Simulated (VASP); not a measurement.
# ScHg (Pm-3m) in VASP: single point with PBEsol

Aim: the single point of ScHg with PBEsol.

Everything below comes from runs of VASP 6.6.1. Logs are shortened: lines on timing, memory, paths and dates and some standing lists are left out, and cuts for length are marked.

## 1. The cell of the first run

The structure is cubic, space group Pm-3m (No. 221). Conventional cell: a = 3.480 Å, b = 3.480 Å, c = 3.480 Å, α = 90.00°, β = 90.00°, γ = 90.00°. Sc (site symmetry m-3m) has 8 Hg at 3.01 Å and 6 Sc at 3.48 Å within 4.0 Å. Hg (site symmetry m-3m) has 8 Sc at 3.01 Å and 6 Hg at 3.48 Å within 4.0 Å.

## 2. Single point, PBEsol

INCAR

```
SYSTEM = ScHg
ALGO = Normal ; EDIFF = 1E-6
ENCUT = 500 ; GGA = PS
GGA_COMPAT = .False. ; ISIF = 2
ISMEAR = -1 ; LASPH = .True.
LCHARG = .False. ; LREAL = .False.
LWAVE = .False. ; NBANDS = 56
NELM = 120 ; PREC = Accurate
SIGMA = 0.0816
```

KPOINTS

```
k-points
0
Gamma
  5 5 5
  0 0 0
```

POSCAR

```
ScHg
1.0
   -3.4800000000      3.4800000000      3.4800000000
    3.4800000000     -3.4800000000      3.4800000000
    3.4800000000      3.4800000000     -3.4800000000
Sc Hg
4 4
Direct
    0.5000000000      0.0000000000      0.0000000000
    0.0000000000      0.5000000000      0.0000000000
    0.0000000000      0.0000000000      0.5000000000
    0.5000000000      0.5000000000      0.5000000000
    0.0000000000      0.0000000000      0.0000000000
    0.5000000000      0.5000000000      0.0000000000
    0.5000000000      0.0000000000      0.5000000000
    0.0000000000      0.5000000000      0.5000000000
```

Potentials or basis: VASP PAW PBE potentials, release 64 (Sc_sv, Hg).

On the command line:

```bash
$ cat potpaw_PBE.64/Sc_sv/POTCAR potpaw_PBE.64/Hg/POTCAR > POTCAR
$ mpirun -np 1 vasp_std > vasp.out
```

OUTCAR:

```text
SYSTEM = ScHg
   EDIFF = 1E-6
   ENCUT = 500
   GGA = PS
   ISIF = 2
   ISMEAR = -1
   LASPH = .True.
   LREAL = .False.
   NELM = 120
   PREC = Accurate

 ion  position               nearest neighbor table
   1  0.500  0.000  0.000-   5 3.01   6 3.01   7 3.01   8 3.01   7 3.01   6 3.01   5 3.01   8 3.01

   2  0.000  0.500  0.000-   5 3.01   6 3.01   7 3.01   8 3.01   8 3.01   5 3.01   6 3.01   7 3.01

   3  0.000  0.000  0.500-   5 3.01   6 3.01   7 3.01   8 3.01   5 3.01   8 3.01   7 3.01   6 3.01

   4  0.500  0.500  0.500-   5 3.01   6 3.01   7 3.01   8 3.01   6 3.01   7 3.01   8 3.01   5 3.01

   5  0.000  0.000  0.000-   1 3.01   2 3.01   3 3.01   4 3.01   3 3.01   2 3.01   1 3.01   4 3.01
                             7 3.48   8 3.48   8 3.48   7 3.48   6 3.48   6 3.48
   6  0.500  0.500  0.000-   1 3.01   2 3.01   3 3.01   4 3.01   4 3.01   1 3.01   2 3.01   3 3.01
                             7 3.48   7 3.48   8 3.48   8 3.48   5 3.48   5 3.48
   7  0.500  0.000  0.500-   1 3.01   2 3.01   3 3.01   4 3.01   1 3.01   4 3.01   3 3.01   2 3.01
                             6 3.48   6 3.48   8 3.48   5 3.48   8 3.48   5 3.48
   8  0.000  0.500  0.500-   1 3.01   2 3.01   3 3.01   4 3.01   2 3.01   3 3.01   4 3.01   1 3.01
                             6 3.48   5 3.48   7 3.48   6 3.48   7 3.48   5 3.48

  LATTYP: Found a body centered cubic cell.
 ALAT       =     6.9600000000

  Lattice vectors:

 A1 = (  -3.4800000000,   3.4800000000,   3.4800000000)
 A2 = (   3.4800000000,  -3.4800000000,   3.4800000000)
 A3 = (   3.4800000000,   3.4800000000,  -3.4800000000)

Analysis of symmetry for initial positions (statically):
=====================================================================
 Subroutine PRICEL returns following result:

  LATTYP: Found a simple cubic cell.
 ALAT       =     3.4800000000

  Lattice vectors:

 A1 = (   0.0000000000,   3.4800000000,   0.0000000000)
 A2 = (   3.4800000000,   0.0000000000,   0.0000000000)
 A3 = (   0.0000000000,   0.0000000000,  -3.4800000000)

   4 primitive cells build up your supercell.

 Routine SETGRP: Setting up the symmetry group for a
 body centered cubic supercell.

 Subroutine GETGRP returns: Found 48 space group operations
 (whereof 48 operations were pure point group operations)
 out of a pool of 48 trial point group operations.

The static configuration has the point symmetry O_h .

Analysis of symmetry for dynamics (positions and initial velocities):
=====================================================================
 Subroutine PRICEL returns following result:

  LATTYP: Found a simple cubic cell.
 ALAT       =     3.4800000000

  Lattice vectors:

 A1 = (   0.0000000000,   3.4800000000,   0.0000000000)
 A2 = (   3.4800000000,   0.0000000000,   0.0000000000)
 A3 = (   0.0000000000,   0.0000000000,  -3.4800000000)

   4 primitive cells build up your supercell.

 Routine SETGRP: Setting up the symmetry group for a
 body centered cubic supercell.

 Subroutine GETGRP returns: Found 48 space group operations
 (whereof 48 operations were pure point group operations)
 out of a pool of 48 trial point group operations.

The dynamic configuration has the point symmetry O_h .

 Subroutine INISYM returns: Found 48 space group operations
 (whereof 48 operations are pure point group operations),
 and found     4 'primitive' translations

----------------------------------------------------------------------------------------

                                     Primitive cell

  volume of cell :      42.1442

  direct lattice vectors                    reciprocal lattice vectors
     0.000000000  3.480000000  0.000000000     0.000000000  0.287356322  0.000000000
     3.480000000  0.000000000  0.000000000     0.287356322  0.000000000  0.000000000
     0.000000000  0.000000000 -3.480000000     0.000000000  0.000000000 -0.287356322

  length of vectors
     3.480000000  3.480000000  3.480000000     0.287356322  0.287356322  0.287356322

  position of ions in fractional coordinates (direct lattice)
     0.500000000  0.500000000  0.500000000
     0.000000000  0.000000000  0.000000000

  ion indices of the primitive-cell ions
   primitive index   ion index
                 1           1
                 2           5

----------------------------------------------------------------------------------------

 KPOINTS: k-points

Automatic generation of k-mesh.
 Grid dimensions read from file:
 generate k-points for:    5    5    5

 Generating k-lattice:

  Cartesian coordinates                     Fractional coordinates (reciprocal lattice)
     0.000000000  0.028735632  0.028735632     0.200000000  0.000000000  0.000000000
     0.028735632  0.000000000  0.028735632     0.000000000  0.200000000  0.000000000
     0.028735632  0.028735632  0.000000000     0.000000000  0.000000000  0.200000000

  Length of vectors
     0.040638321  0.040638321  0.040638321

  Shift w.r.t. Gamma in fractional coordinates (k-lattice)
     0.000000000  0.000000000  0.000000000

 Subroutine IBZKPT returns following result:
 ===========================================

 Found     10 irreducible k-points:

 Following reciprocal coordinates:
            Coordinates               Weight
  0.000000  0.000000  0.000000      1.000000
  0.200000  0.000000  0.000000     12.000000
  0.400000  0.000000  0.000000     12.000000
  0.200000  0.200000  0.000000     24.000000
  0.400000  0.200000 -0.000000     24.000000
  0.200000  0.200000  0.200000      8.000000
 -0.200000  0.200000  0.200000      6.000000
 -0.400000  0.400000  0.200000     24.000000
 -0.400000 -0.400000  0.200000      8.000000
 -0.400000  0.400000  0.400000      6.000000
   k-points           NKPTS =     10   k-points in BZ     NKDIM =     10   number of bands    NBANDS=     56
   number of dos      NEDOS =    301   number of ions     NIONS =      8
   total plane-waves  NPLWV = 110592
   dimension x,y,z NGX =    48 NGY =   48 NGZ =   48
   dimension x,y,z NGXF=    96 NGYF=   96 NGZF=   96
   ions per type =               4   4
   NGX,Y,Z   is equivalent  to a cutoff of  13.24, 13.24, 13.24 a.u.
   NGXF,Y,Z  is equivalent  to a cutoff of  26.48, 26.48, 26.48 a.u.
 SYSTEM =  ScHg
   PREC   = accura    normal or accurate (medium, high low for compatibility)
   ISTART =      0    job   : 0-new  1-cont  2-samecut
   ICHARG =      2    charge: 1-file 2-atom 10-const
   ISPIN  =      1    spin polarized calculation?
   LNONCOLLINEAR =      F non collinear calculations
   LSORBIT =      F    spin-orbit coupling
   LASPH  =      T    aspherical Exc in radial PAW
   ENCUT  =  500.0 eV  36.75 Ry    6.06 a.u.  10.99 10.99 10.99*2*pi/ulx,y,z
   NELM   =    120;   NELMIN=  2; NELMDL= -5     # of ELM steps
   EDIFF  = 0.1E-05   stopping-criterion for ELM
   LREAL  =      F    real-space projection
   EDIFFG = 0.1E-04   stopping-criterion for IOM
   NSW    =      0    number of steps for IOM
   IBRION =     -1    ionic relax: 0-MD 1-quasi-New 2-CG
   NFREE  =      0    steps in history (QN), initial steepest desc. (CG)
   ISIF   =      2    stress and relaxation
   ISYM   =      2    0-nonsym 1-usesym 2-fastsym
   POTIM  = 0.5000    time-step for ionic-motion
   TEBEG  =    0.0;   TEEND  =   0.0 temperature during run
   PSTRESS=    0.0 pullay stress
   NELECT =      92.0000    total number of electrons
   NUPDOWN=      -1.0000    fix difference up-down
   EMIN   =  10.00;   EMAX   =-10.00  energy-range for DOS
   EFERMI =   0.00;   METHOD = LEGACY
   ISMEAR =    -1;   SIGMA  =   0.08  broadening in eV -4-tet -1-fermi 0-gaus
   EFERMI_NEDOS =   21; number of points for ismear=-14 and -15
   IALGO  =     38    algorithm
   IMIX   =      4    mixing-type and parameters
     AMIX     =   0.40;   BMIX     =  1.00
     AMIX_MAG =   1.60;   BMIX_MAG =  1.00
  volume/ion in A,a.u.               =      21.07       142.20
  Fermi-wavevector in a.u.,A,eV,Ry     =   1.337842  2.528155 24.352000  1.789822
  Thomas-Fermi vector in A             =   2.466359
   LORBIT       =      0    0 simple, 1 ext, 2 COOP (PROOUT), +10 PAW based schemes
   GGA     = PS    functional components
   LHFCALC =     F    Hartree Fock is set to
   AEXX    =    0.0000 exact exchange contribution
   IVDW    =     0    specifies the selected vdW correction
   LEPSILON=     F    determine dielectric tensor
   LRPA    =     F    only Hartree local field effects (RPA)
 non-spin polarized calculation
  energy-cutoff  :      500.00
  volume of cell :      168.58
 maximum number of plane-waves:      4293
 NGX is ok and might be reduce to    48
   NGX = 21   NGY = 21   NGZ = 21

 number of electron      92.0000002 magnetization

 Free energy of the ion-electron system (eV)
  ---------------------------------------------------
  ext. energy  EPLUGINS =         0.00000000
  ---------------------------------------------------
  free energy    TOTEN  =       -33.10668548 eV

  energy without entropy =      -32.91657591  energy(sigma->0) =      -33.01163069

 E-fermi :   4.4336     XC(G=0): -11.1776

 val. band max:        4.3492054879   @ k =   0.2000   0.2000   0.0000
 cond. band min:       4.4567371151   @ k =  -0.4000   0.4000   0.4000
 fundamental gap:      0.1075316272
 Fermi energy:         4.4336086766

 k-point     1 :       0.0000    0.0000    0.0000
  band No.  band energies     occupation
      1     -45.4282      2.00000
      2     -45.4096      2.00000
      3     -45.4096      2.00000
      4     -45.4096      2.00000
      5     -24.1942      2.00000
      6     -24.1942      2.00000
[... 48 lines left out ...]
     55       6.5080      0.00000
     56       6.5109      0.00000

 k-point     2 :       0.2000    0.0000    0.0000
  band No.  band energies     occupation
      1     -45.4264      2.00000
      2     -45.4113      2.00000
      3     -45.4096      2.00000
      4     -45.4096      2.00000
      5     -24.1953      2.00000
      6     -24.1953      2.00000
[... 48 lines left out ...]
     55       6.5825      0.00000
     56       6.6029      0.00000
[... 411 lines left out ...]
     55       5.6219      0.00000
     56       6.6701      0.00000

 k-point    10 :      -0.4000    0.4000    0.4000
  band No.  band energies     occupation
      1     -45.4194      2.00000
      2     -45.4176      2.00000
      3     -45.4176      2.00000
      4     -45.4014      2.00000
      5     -24.2137      2.00000
      6     -24.2137      2.00000
[... 48 lines left out ...]
     55       5.3562      0.00002
     56       6.6916      0.00000

------------------------ aborting loop because EDIFF is reached ----------------------------------------

  FORCE on cell =-STRESS in cart. coord.  units (eV):
  Direction    XX          YY          ZZ          XY          YZ          ZX
  --------------------------------------------------------------------------------------
  -------------------------------------------------------------------------------------
  Total       -0.8398404     -0.8398404     -0.8398404     -0.0000000     -0.0000000     -0.0000000
  in kB       -7.9819618     -7.9819618     -7.9819618     -0.0000000     -0.0000000     -0.0000000
  external PRESSURE =      -7.9819618 kB  Pullay stress =       0.0000000 kB

 VOLUME and BASIS-vectors are now :
 -----------------------------------------------------------------------------
  energy-cutoff  :      500.00
  volume of cell :      168.58
      direct lattice vectors                 reciprocal lattice vectors
    -3.480000000  3.480000000  3.480000000     0.000000000  0.143678161  0.143678161
     3.480000000 -3.480000000  3.480000000     0.143678161  0.000000000  0.143678161
     3.480000000  3.480000000 -3.480000000     0.143678161  0.143678161  0.000000000

 POSITION                                       TOTAL-FORCE (eV/Angst)
 -----------------------------------------------------------------------------------
     -1.74000      1.74000      1.74000         0.000000     -0.000000      0.000000
      1.74000     -1.74000      1.74000        -0.000000     -0.000000     -0.000000
      1.74000      1.74000     -1.74000         0.000000      0.000000     -0.000000
      1.74000      1.74000      1.74000        -0.000000      0.000000      0.000000
      0.00000      0.00000      0.00000        -0.000000      0.000000     -0.000000
      0.00000      0.00000      3.48000         0.000000      0.000000      0.000000
      0.00000      3.48000      0.00000        -0.000000     -0.000000     -0.000000
      3.48000      0.00000      0.00000         0.000000      0.000000      0.000000
 -----------------------------------------------------------------------------------
    total drift:                                0.000000      0.000000     -0.000000

  FREE ENERGIE OF THE ION-ELECTRON SYSTEM (eV)
  ---------------------------------------------------
  free  energy   TOTEN  =       -33.1066854790 eV

  energy  without entropy=      -32.9165759051  energy(sigma->0) =      -33.01163069
```

Run time: 2.9 min. Hardware: 1 thread of Intel Xeon 8481C, shared host; peak memory 0.36 GiB.

Results:

* Free energy: -33.1067 eV
* Pressure: -0.8 GPa
* Band gap on the k mesh: zero (bands 46 and 47 overlap by 0.31 eV)

Caveat: the PAW data sets were made with another functional, which shifts forces and pressure a little; spin-orbit coupling is left out, which moves the levels of the heavy elements.

The gap in the log of VASP goes by the Fermi energy; the results here count the filled bands.